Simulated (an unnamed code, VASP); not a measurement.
# Cross-check of SnS2 (Berndtite-2T) between VASP and the unnamed code, part 3 of 3

Aim: how closely do two programs agree when they are given the same cell, functional and k mesh? The cell is taken from a series of runs on this material, whose earlier steps may have relaxed, scaled, displaced or heated it; both programs get it as it stands.

VASP 6.6.1 and the unnamed code.

So far: Set-up; the unnamed code: zone-centre phonons, LDA, pair 1; VASP: zone-centre phonons, LDA, pair 1.

**4. Comparison**

Known differences besides the potentials themselves: the two LDA forms differ slightly; fixed occupations in the unnamed code, narrow Gaussian smearing in VASP; the cutoff is 260 eV in the unnamed code and 500 eV in VASP; VASP's log shows a relativistic correction to its local exchange, the unnamed code's none; the unnamed code's log warns that its cutoff lies below the recommended one. Total energies have different zeros and are not compared.

The two programs side by side:

```csv
quantity,unnamed code,VASP,difference
optical mode 1 to 2 (cm⁻¹),204.2,203.9,+0.14 %
optical mode 3 to 4 (cm⁻¹),211.0,211.0,-0.01 %
optical mode 5 (cm⁻¹),305.4,306.5,-0.37 %
optical mode 6 (cm⁻¹),334.2,335.9,-0.50 %
```

Modes are paired by rising frequency, not by their patterns, so a pair may set unlike modes beside each other; they are those without the splitting of longitudinal modes.

**5. The unnamed code: zone-centre phonons, LDA, pair 2**

Second derivatives magnify differences that forces hide, and they need a tight electronic threshold.

The cell is taken from a series of runs on this material, whose earlier steps may have relaxed, scaled, displaced or heated it; both programs get it as it stands.

The input, input.yaml:

```yaml
crystal:
  lattice:
    - [3.6382842105, 0.0, 0.0]
    - [-1.8191421053, 3.1508465525, 0.0]
    - [0.0, 0.0, 5.6905212283]
  atoms:
    - { symbol: Sn, position: [0.0, 0.0, 0.0] }
    - { symbol: S, position: [0.3333333333, 0.6666666667, 0.2580134105] }
    - { symbol: S, position: [0.6666666667, 0.3333333333, 0.7419865895] }
kpoints:
  mp_grid: { grid: [6, 6, 4] }
hamiltonian:
  xc: lda
scf:
  occupations: { method: fixed }
output:
  eigenvalues: true
basis:
  ecutwfc: 260.0
phonons:
  method: dfpt
  qmesh: [2, 2, 1]
  temperatures: { t_max: 1000, t_step: 50 }
  qpath:
    path:
      - [[0.0, 0.0, 0.0], [0.5, 0.0, 0.0], [0.33333333, 0.33333333, 0.0], [0.0, 0.0, 0.0], [0.0, 0.0, 0.5], [0.5, 0.0, 0.5], [0.33333333, 0.33333333, 0.5], [0.0, 0.0, 0.5]]
      - [[0.5, 0.0, 0.5], [0.5, 0.0, 0.0]]
      - [[0.33333333, 0.33333333, 0.5], [0.33333333, 0.33333333, 0.0]]
    npoints: 10
```

Started as:

```sh
dft run input.yaml --threads 8 --pin off --max-ram 14336MiB --backend cpu --events-out ev --progress --plain --runs-dir out
```

Numbers of over 12 decimals in the logs are rounded to 6 here.

The log of the run:

```text
[...]
Crystal: 3 atoms, lattice volume = 65.234 Å³
Basis set: ecut = 260 eV, 615 PW (Γ), exchange–correlation on 40×40×60 points (8 copies of the dense FFT grid, shifted against one another)
Bands: 17, of which v1, the nominal top of the filled ones, is band 13 counted from 1 (12 counted from 0)
Symmetry: 12 space group operations
k-points: 24 of 144
[...]
largest difference from the sums on the solved wave vectors: F 1.63e-1 eV, S 2.27e-4 and C_V 6.46e-5 eV/K
  zero-point energy: 0.112928 eV/cell   skipped modes (ω ≤ 0): 3   left out of the sums: 7.58e-5 of the cell's modes: C_V's classical limit lies that fraction below 3 k_B per atom; for a crystal, a wire or a layer, F and S can be off by more, and a phonons.interpolated_qmesh denser along its periods is the remedy for the sampling
[key lines of the parts left out:]
SCF converged after 10 iterations
Free energy (F): -7619.330933 eV
Fermi energy:    7.062096 eV
```

The job ended after 3.4 s (8 threads of Arm Neoverse V2, shared host; peak memory 0.46 GiB).

**6. VASP: zone-centre phonons, LDA, pair 2**

The same cell, functional (in two slightly different forms) and mesh now go to VASP, with its own data sets.

The input, INCAR:

```
SYSTEM = SnS2
PREC = Accurate
ENCUT = 500
EDIFF = 1E-08
NELM = 120
ISMEAR = 0
SIGMA = 0.01
LREAL = .FALSE.
ALGO = Normal
GGA = CA
NBANDS = 19
LORBIT = 11
LWAVE = .FALSE.
LCHARG = .FALSE.
ISIF = 2
IBRION = 8
LASPH = .TRUE.
GGA_COMPAT = .FALSE.
EFERMI = MIDGAP
KPAR = 2
```

The input, POSCAR:

```
SnS2
1.0
    3.6382842105      0.0000000000      0.0000000000
   -1.8191421053      3.1508465525      0.0000000000
    0.0000000000      0.0000000000      5.6905212283
Sn S
1 2
Direct
    0.0000000000      0.0000000000      0.0000000000
    0.3333333333      0.6666666667      0.2580134105
    0.6666666667      0.3333333333      0.7419865895
```

The input, KPOINTS:

```
Automatic mesh
0
Gamma
6 6 4
0 0 0
```

Potentials, in the order of the species: Sn_d and S (LDA family, release 64).

Started as:

```sh
mpirun -np 2 vasp_std
```

The log of the run:

```text
[... set-up lines as in an earlier step ...]
 entering main loop
       N       E                     dE             d eps       ncg     rms          rms(c)
[... 14 cycles as in an earlier step ...]
   1 F= -.15065332E+02 E0= -.15065332E+02  d E =0.000000E+00
 Linear response reoptimize wavefunctions to high precision
[... 2 cycles as in an earlier step ...]
 Linear response DOF=           4
 Linear response progress:
  Degree of freedom:   1/  4
       N       E                     dE             d eps       ncg     rms          rms(c)
[... 12 cycles as in an earlier step ...]
 first order change of Fermi-energy  -0.39077E-05
 force on displaced ion       1 direction 1 :  -6.397   0.000   0.000
 Linear response progress:
  Degree of freedom:   2/  4
       N       E                     dE             d eps       ncg     rms          rms(c)
[... 18 cycles as in an earlier step ...]
 first order change of Fermi-energy   0.71997E-04
 force on displaced ion       1 direction 3 :   0.000  -0.000 -17.302
 Linear response progress:
  Degree of freedom:   3/  4
       N       E                     dE             d eps       ncg     rms          rms(c)
[... 13 cycles as in an earlier step ...]
 first order change of Fermi-energy  -0.26418E-04
 force on displaced ion       2 direction 1 :  -4.212  -0.002  -0.000
 Linear response progress:
  Degree of freedom:   4/  4
       N       E                     dE             d eps       ncg     rms          rms(c)
[... 15 cycles as in an earlier step ...]
 first order change of Fermi-energy  -0.37979E+00
 force on displaced ion       2 direction 3 :  -0.000   0.000  -9.853
 Linear response finished
```

Parts of OUTCAR (step 6):

```text
[... 4 parts as in an earlier step ...]
```

**7. Side by side**

What differs besides the data sets and the points named for the pairs above, as far as they apply: VASP's run holds the zone centre alone. Total energies have different zeros and are not compared.

Compared:

```
                  quantity  unnamed  VASP  difference
optical mode 1 to 2 (cm⁻¹)   204.2  203.9     +0.14 %
optical mode 3 to 4 (cm⁻¹)   211.0  211.0     -0.01 %
     optical mode 5 (cm⁻¹)   305.4  306.5     -0.37 %
     optical mode 6 (cm⁻¹)   334.2  335.9     -0.50 %
```

Modes are paired by rising frequency, not by their patterns, so a pair may set unlike modes beside each other; they are those without the splitting of longitudinal modes.

**8. Outcome**

| Item | Value |
| --- | --- |
| r.m.s. difference of the optical zone-centre modes, each program's sorted by frequency (zone-centre phonons, LDA, pair 1) | 0.84 cm⁻¹ |
| r.m.s. difference of the optical zone-centre modes, each program's sorted by frequency (zone-centre phonons, LDA, pair 2) | 0.84 cm⁻¹ |

In words: The r.m.s. difference of the optical zone-centre modes, each program's sorted by frequency is 0.84 cm⁻¹ (zone-centre phonons, LDA, pair 1). Pairs 1 and 2 hold one cell, so they aren't independent. Such differences can come from data sets, numerical settings and the points named under the comparisons, not from the functional's error against experiment.

[Lines on the potential files, build, host, timing and source positions are cut from VASP's logs without a mark.]

[Logs are printed without paths, hosts, clocks, repeated set-up lines and the standing remarks that a program may print on its own settings, such as how far it seeks lower states.]

[Hosts, paths, dates, database ids (printed as entryN), source tags and the programs' standing remarks are cut or masked in the printed files.]

[VASP runs that did not converge can be left out without a line of their own.]
